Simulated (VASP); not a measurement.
# K2LiMoCl6 (Fm-3m) in VASP: single point with r2SCAN

Aim: the single point of K2LiMoCl6 with r2SCAN.

Program: VASP 6.6.1. These are calculated values, not measurements. Logs are shortened: lines on timing, memory, paths and dates and some standing lists are left out, and cuts for length are marked.

## 1. The cell of the first run

Symmetry: Fm-3m, No. 225, cubic system. Conventional cell: a = 10.070 Å, b = 10.070 Å, c = 10.070 Å, α = 90.00°, β = 90.00°, γ = 90.00°. Within 4.7 Å of K (site symmetry -43m) lie 12 Cl at 3.56 Å and 4 Li at 4.36 Å and 4 Mo at 4.36 Å. Within 3.4 Å of Li (site symmetry m-3m) lie 6 Cl at 2.57 Å. Within 3.2 Å of Mo (site symmetry m-3m) lie 6 Cl at 2.46 Å. Within 3.2 Å of Cl (site symmetry 4mm) lie 1 Mo at 2.46 Å and 1 Li at 2.57 Å.

## 2. Single point, r2SCAN

Contents of POSCAR:

```
K2LiMoCl6
1.0
    0.0000000000      5.0347840000      5.0347840000
    5.0347840000      0.0000000000      5.0347840000
    5.0347840000      5.0347840000      0.0000000000
K Li Mo Cl
2 1 1 6
Direct
    0.7500000000      0.7500000000      0.7500000000
    0.2500000000      0.2500000000      0.2500000000
    0.5000000000      0.5000000000      0.5000000000
    0.0000000000      0.0000000000      0.0000000000
    0.7557060000      0.2442940000      0.2442940000
    0.2442940000      0.2442940000      0.7557060000
    0.2442940000      0.7557060000      0.7557060000
    0.2442940000      0.7557060000      0.2442940000
    0.7557060000      0.2442940000      0.7557060000
    0.7557060000      0.7557060000      0.2442940000
```

Contents of INCAR.step1:

```
PREC = Accurate ; ENCUT = 520
ISMEAR = 1 ; SIGMA = 0.05
LREAL = F ; LASPH = T
NELM = 100 ; NBANDS = 50
GGA = PE ; ALGO = Normal
EDIFF = 1E-4 ; LWAVE = T
LCHARG = F
```

Contents of INCAR.step2:

```
PREC = Accurate ; ENCUT = 520
EDIFF = 1E-7 ; ISMEAR = 1
SIGMA = 0.05 ; LREAL = F
LASPH = T ; NELM = 100
ALGO = Normal ; ISIF = 2
LWAVE = F ; LCHARG = F
METAGGA = R2SCAN ; LMIXTAU = T
NBANDS = 50 ; ISTART = 1
```

Contents of KPOINTS:

```
Automatic mesh
0
Gamma
  4 4 4
```

Potentials or basis: VASP PAW PBE potentials, release 64 (K_sv, Li_sv, Mo_sv, Cl).

Launch:

```console
$ cat potpaw_PBE.64/K_sv/POTCAR potpaw_PBE.64/Li_sv/POTCAR potpaw_PBE.64/Mo_sv/POTCAR potpaw_PBE.64/Cl/POTCAR > POTCAR
$ cp INCAR.step1 INCAR
$ mpirun -np 1 vasp_std > vasp.out
$ cp INCAR.step2 INCAR
$ mpirun -np 1 vasp_std > vasp.out
```

OUTCAR:

```text
PREC = Accurate
   ENCUT = 520
   EDIFF = 1E-7
   ISMEAR = 1
   LREAL = F
   LASPH = T
   NELM = 100
   ISIF = 2
   METAGGA = R2SCAN
   ISTART = 1

 ion  position               nearest neighbor table
   1  0.750  0.750  0.750-
   2  0.250  0.250  0.250-
   3  0.500  0.500  0.500-   5 2.57   6 2.57   7 2.57   8 2.57   9 2.57  10 2.57
   4  0.000  0.000  0.000-   5 2.46   6 2.46   7 2.46   8 2.46   9 2.46  10 2.46
   5  0.756  0.244  0.244-   4 2.46   3 2.57
   6  0.244  0.244  0.756-   4 2.46   3 2.57
   7  0.244  0.756  0.756-   4 2.46   3 2.57
   8  0.244  0.756  0.244-   4 2.46   3 2.57
   9  0.756  0.244  0.756-   4 2.46   3 2.57
  10  0.756  0.756  0.244-   4 2.46   3 2.57

  LATTYP: Found a face centered cubic cell.
 ALAT       =    10.0695680000

  Lattice vectors:

 A1 = (   0.0000000000,   5.0347840000,   5.0347840000)
 A2 = (   5.0347840000,   0.0000000000,   5.0347840000)
 A3 = (   5.0347840000,   5.0347840000,   0.0000000000)

Analysis of symmetry for initial positions (statically):
=====================================================================
 Subroutine PRICEL returns:
 Original cell was already a primitive cell.

 Routine SETGRP: Setting up the symmetry group for a
 face centered cubic supercell.

 Subroutine GETGRP returns: Found 48 space group operations
 (whereof 48 operations were pure point group operations)
 out of a pool of 48 trial point group operations.

The static configuration has the point symmetry O_h .

Analysis of symmetry for dynamics (positions and initial velocities):
=====================================================================
 Subroutine PRICEL returns:
 Original cell was already a primitive cell.

 Routine SETGRP: Setting up the symmetry group for a
 face centered cubic supercell.

 Subroutine GETGRP returns: Found 48 space group operations
 (whereof 48 operations were pure point group operations)
 out of a pool of 48 trial point group operations.

The dynamic configuration has the point symmetry O_h .

 Subroutine INISYM returns: Found 48 space group operations
 (whereof 48 operations are pure point group operations),
 and found     1 'primitive' translations

----------------------------------------------------------------------------------------

                                     Primitive cell

  volume of cell :     255.2540

  direct lattice vectors                    reciprocal lattice vectors
     0.000000000  5.034784000  5.034784000    -0.099309126  0.099309126  0.099309126
     5.034784000  0.000000000  5.034784000     0.099309126 -0.099309126  0.099309126
     5.034784000  5.034784000  0.000000000     0.099309126  0.099309126 -0.099309126

  length of vectors
     7.120259816  7.120259816  7.120259816     0.172008452  0.172008452  0.172008452

  position of ions in fractional coordinates (direct lattice)
     0.750000000  0.750000000  0.750000000
     0.250000000  0.250000000  0.250000000
     0.500000000  0.500000000  0.500000000
     0.000000000  0.000000000  0.000000000
     0.755706000  0.244294000  0.244294000
     0.244294000  0.244294000  0.755706000
     0.244294000  0.755706000  0.755706000
     0.244294000  0.755706000  0.244294000
     0.755706000  0.244294000  0.755706000
     0.755706000  0.755706000  0.244294000

  ion indices of the primitive-cell ions
   primitive index   ion index
                 1           1
                 2           2
                 3           3
                 4           4
                 5           5
                 6           6
                 7           7
                 8           8
                 9           9
                10          10

----------------------------------------------------------------------------------------

 KPOINTS: Automatic mesh

Automatic generation of k-mesh.
 Grid dimensions read from file:
 generate k-points for:    4    4    4

 Generating k-lattice:

  Cartesian coordinates                     Fractional coordinates (reciprocal lattice)
    -0.024827282  0.024827282  0.024827282     0.250000000  0.000000000  0.000000000
     0.024827282 -0.024827282  0.024827282     0.000000000  0.250000000  0.000000000
     0.024827282  0.024827282 -0.024827282     0.000000000  0.000000000  0.250000000

  Length of vectors
     0.043002113  0.043002113  0.043002113

  Shift w.r.t. Gamma in fractional coordinates (k-lattice)
     0.000000000  0.000000000  0.000000000

 Subroutine IBZKPT returns following result:
 ===========================================

 Found      8 irreducible k-points:

 Following reciprocal coordinates:
            Coordinates               Weight
  0.000000  0.000000  0.000000      1.000000
  0.250000  0.000000  0.000000      8.000000
  0.500000  0.000000  0.000000      4.000000
  0.250000  0.250000  0.000000      6.000000
  0.500000  0.250000  0.000000     24.000000
 -0.250000  0.250000  0.000000     12.000000
  0.500000  0.500000  0.000000      3.000000
 -0.250000  0.500000  0.250000      6.000000
   k-points           NKPTS =      8   k-points in BZ     NKDIM =      8   number of bands    NBANDS=     50
   number of dos      NEDOS =    301   number of ions     NIONS =     10
   total plane-waves  NPLWV = 157464
   dimension x,y,z NGX =    54 NGY =   54 NGZ =   54
   dimension x,y,z NGXF=   108 NGYF=  108 NGZF=  108
   ions per type =               2   1   1   6
   NGX,Y,Z   is equivalent  to a cutoff of  12.61, 12.61, 12.61 a.u.
   NGXF,Y,Z  is equivalent  to a cutoff of  25.22, 25.22, 25.22 a.u.
 SYSTEM =  unknown system
   PREC   = accura    normal or accurate (medium, high low for compatibility)
   ISTART =      1    job   : 0-new  1-cont  2-samecut
   ICHARG =      0    charge: 1-file 2-atom 10-const
   ISPIN  =      1    spin polarized calculation?
   LNONCOLLINEAR =      F non collinear calculations
   LSORBIT =      F    spin-orbit coupling
   LASPH  =      T    aspherical Exc in radial PAW
   ENCUT  =  520.0 eV  38.22 Ry    6.18 a.u.  13.24 13.24 13.24*2*pi/ulx,y,z
   NELM   =    100;   NELMIN=  2; NELMDL=  0     # of ELM steps
   EDIFF  = 0.1E-06   stopping-criterion for ELM
   LREAL  =      F    real-space projection
   EDIFFG = 0.1E-05   stopping-criterion for IOM
   NSW    =      0    number of steps for IOM
   IBRION =     -1    ionic relax: 0-MD 1-quasi-New 2-CG
   NFREE  =      0    steps in history (QN), initial steepest desc. (CG)
   ISIF   =      2    stress and relaxation
   ISYM   =      2    0-nonsym 1-usesym 2-fastsym
   POTIM  = 0.5000    time-step for ionic-motion
   TEBEG  =    0.0;   TEEND  =   0.0 temperature during run
   PSTRESS=    0.0 pullay stress
   NELECT =      77.0000    total number of electrons
   NUPDOWN=      -1.0000    fix difference up-down
   EMIN   =  10.00;   EMAX   =-10.00  energy-range for DOS
   EFERMI =   0.00;   METHOD = LEGACY
   ISMEAR =     1;   SIGMA  =   0.05  broadening in eV -4-tet -1-fermi 0-gaus
   EFERMI_NEDOS =   21; number of points for ismear=-14 and -15
   IALGO  =     38    algorithm
   IMIX   =      4    mixing-type and parameters
     AMIX     =   0.40;   BMIX     =  1.00
     AMIX_MAG =   1.60;   BMIX_MAG =  1.00
  volume/ion in A,a.u.               =      25.53       172.25
  Fermi-wavevector in a.u.,A,eV,Ry     =   1.097946  2.074817 16.401619  1.205485
  Thomas-Fermi vector in A             =   2.234315
   LORBIT       =      0    0 simple, 1 ext, 2 COOP (PROOUT), +10 PAW based schemes
   METAGGA = R2SCAN    functional components
   LHFCALC =     F    Hartree Fock is set to
   AEXX    =    0.0000 exact exchange contribution
   IVDW    =     0    specifies the selected vdW correction
   LEPSILON=     F    determine dielectric tensor
   LRPA    =     F    only Hartree local field effects (RPA)
 non-spin polarized calculation
 Methfessel and Paxton  Order N= 1 SIGMA  =   0.05
  energy-cutoff  :      520.00
  volume of cell :      255.25
 maximum number of plane-waves:      6918
 NGX is ok and might be reduce to    54
   NGX = 27   NGY = 27   NGZ = 27

 number of electron      77.0000011 magnetization

 Free energy of the ion-electron system (eV)
  ---------------------------------------------------
  ext. energy  EPLUGINS =         0.00000000
  ---------------------------------------------------
  free energy    TOTEN  =       -92.87773206 eV

  energy without entropy =      -92.87107964  energy(sigma->0) =      -92.87551459

 E-fermi :   2.4788     XC(G=0):  -8.7313

 val. band max:        2.4597627789   @ k =  -0.2500   0.2500   0.0000
 cond. band min:       2.4835675415   @ k =  -0.2500   0.5000   0.2500
 fundamental gap:      0.0238047626
 Fermi energy:         2.4788094580

 k-point     1 :       0.0000    0.0000    0.0000
  band No.  band energies     occupation
      1     -61.1817      2.00000
      2     -45.9677      2.00000
      3     -34.5442      2.00000
      4     -34.5442      2.00000
      5     -34.5442      2.00000
      6     -29.4306      2.00000
[... 42 lines left out ...]
     49       7.7771      0.00000
     50       7.7771      0.00000

 k-point     2 :       0.2500    0.0000    0.0000
  band No.  band energies     occupation
      1     -61.1817      2.00000
      2     -45.9677      2.00000
      3     -34.5442      2.00000
      4     -34.5442      2.00000
      5     -34.5442      2.00000
      6     -29.4303      2.00000
[... 42 lines left out ...]
     49       8.3743      0.00000
     50       8.3744      0.00000

 k-point     3 :       0.5000    0.0000    0.0000
  band No.  band energies     occupation
      1     -61.1817      2.00000
      2     -45.9677      2.00000
      3     -34.5442      2.00000
      4     -34.5442      2.00000
      5     -34.5442      2.00000
      6     -29.4298      2.00000
[... 42 lines left out ...]
     49       8.5958      0.00000
     50       8.5958      0.00000

 k-point     4 :       0.2500    0.2500    0.0000
  band No.  band energies     occupation
      1     -61.1817      2.00000
      2     -45.9678      2.00000
      3     -34.5442      2.00000
      4     -34.5442      2.00000
      5     -34.5442      2.00000
      6     -29.4303      2.00000
[... 42 lines left out ...]
     49       8.3363      0.00000
     50       8.5861      0.00000

 k-point     5 :       0.5000    0.2500    0.0000
  band No.  band energies     occupation
      1     -61.1817      2.00000
      2     -45.9677      2.00000
      3     -34.5442      2.00000
      4     -34.5442      2.00000
      5     -34.5442      2.00000
      6     -29.4300      2.00000
[... 42 lines left out ...]
     49       8.9528      0.00000
     50       9.0312      0.00000

 k-point     6 :      -0.2500    0.2500    0.0000
  band No.  band energies     occupation
      1     -61.1817      2.00000
      2     -45.9677      2.00000
      3     -34.5442      2.00000
      4     -34.5442      2.00000
      5     -34.5442      2.00000
      6     -29.4300      2.00000
[... 42 lines left out ...]
     49       8.8159      0.00000
     50       9.1575      0.00000

 k-point     7 :       0.5000    0.5000    0.0000
  band No.  band energies     occupation
      1     -61.1817      2.00000
      2     -45.9678      2.00000
      3     -34.5442      2.00000
      4     -34.5442      2.00000
      5     -34.5442      2.00000
      6     -29.4300      2.00000
[... 42 lines left out ...]
     49       9.1487      0.00000
     50       9.3037      0.00000

 k-point     8 :      -0.2500    0.5000    0.2500
  band No.  band energies     occupation
      1     -61.1817      2.00000
      2     -45.9677      2.00000
      3     -34.5442      2.00000
      4     -34.5442      2.00000
      5     -34.5442      2.00000
      6     -29.4298      2.00000
[... 42 lines left out ...]
     49       9.2615      0.00000
     50       9.2756      0.00000

------------------------ aborting loop because EDIFF is reached ----------------------------------------

  FORCE on cell =-STRESS in cart. coord.  units (eV):
  Direction    XX          YY          ZZ          XY          YZ          ZX
  --------------------------------------------------------------------------------------
  -------------------------------------------------------------------------------------
  Total       -3.5563427     -3.5563427     -3.5563427     -0.0000000      0.0000000     -0.0000000
  in kB      -22.3224399    -22.3224399    -22.3224399     -0.0000000      0.0000000     -0.0000000
  external PRESSURE =     -22.3224399 kB  Pullay stress =       0.0000000 kB

 VOLUME and BASIS-vectors are now :
 -----------------------------------------------------------------------------
  energy-cutoff  :      520.00
  volume of cell :      255.25
      direct lattice vectors                 reciprocal lattice vectors
     0.000000000  5.034784000  5.034784000    -0.099309126  0.099309126  0.099309126
     5.034784000  0.000000000  5.034784000     0.099309126 -0.099309126  0.099309126
     5.034784000  5.034784000  0.000000000     0.099309126  0.099309126 -0.099309126

 POSITION                                       TOTAL-FORCE (eV/Angst)
 -----------------------------------------------------------------------------------
      7.55218      7.55218      7.55218        -0.000000     -0.000000      0.000000
      2.51739      2.51739      2.51739         0.000000     -0.000000      0.000000
      5.03478      5.03478      5.03478        -0.000000     -0.000000     -0.000000
      0.00000      0.00000      0.00000        -0.000000     -0.000000     -0.000000
      2.45994      5.03478      5.03478        -0.254126     -0.000000      0.000000
      5.03478      5.03478      2.45994        -0.000000     -0.000000     -0.254126
      7.60963      5.03478      5.03478         0.254126     -0.000000      0.000000
      5.03478      2.45994      5.03478        -0.000000     -0.254126      0.000000
      5.03478      7.60963      5.03478        -0.000000      0.254126      0.000000
      5.03478      5.03478      7.60963        -0.000000     -0.000000      0.254126
 -----------------------------------------------------------------------------------
    total drift:                                0.000000      0.000000      0.000000

  FREE ENERGIE OF THE ION-ELECTRON SYSTEM (eV)
  ---------------------------------------------------
  free  energy   TOTEN  =       -92.8777320634 eV

  energy  without entropy=      -92.8710796411  energy(sigma->0) =      -92.87551459
```

It took 15 min on 1 thread of Intel Xeon Platinum 8259CL at 2.50GHz (Skylake/Cascade Lake), shared host; peak memory 0.48 GiB.

Results:

```
Free energy            : -92.8777 eV
Largest force          : 0.254 eV/Å
Band gap on the k mesh : zero (an odd number of electrons rules out a gap without spin polarisation)
```

Forces in eV/Å, atoms in the order of the input:
```
K    0.000  0.000  0.000
K    0.000  0.000  0.000
Li   0.000  0.000  0.000
Mo   0.000  0.000  0.000
Cl  -0.254  0.000  0.000
Cl   0.000  0.000 -0.254
Cl   0.254  0.000  0.000
Cl   0.000 -0.254  0.000
Cl   0.000  0.254  0.000
Cl   0.000  0.000  0.254
```

Caveat: the cutoff is under 1.25 times the usual one of these potentials, so pressure, stress and relaxed cells hold a basis-set (Pulay) error; the PAW data sets were made with another functional, which shifts forces and pressure a little; an odd number of electrons without spin polarisation forces a metal; a magnetic or distorted state may lie lower.
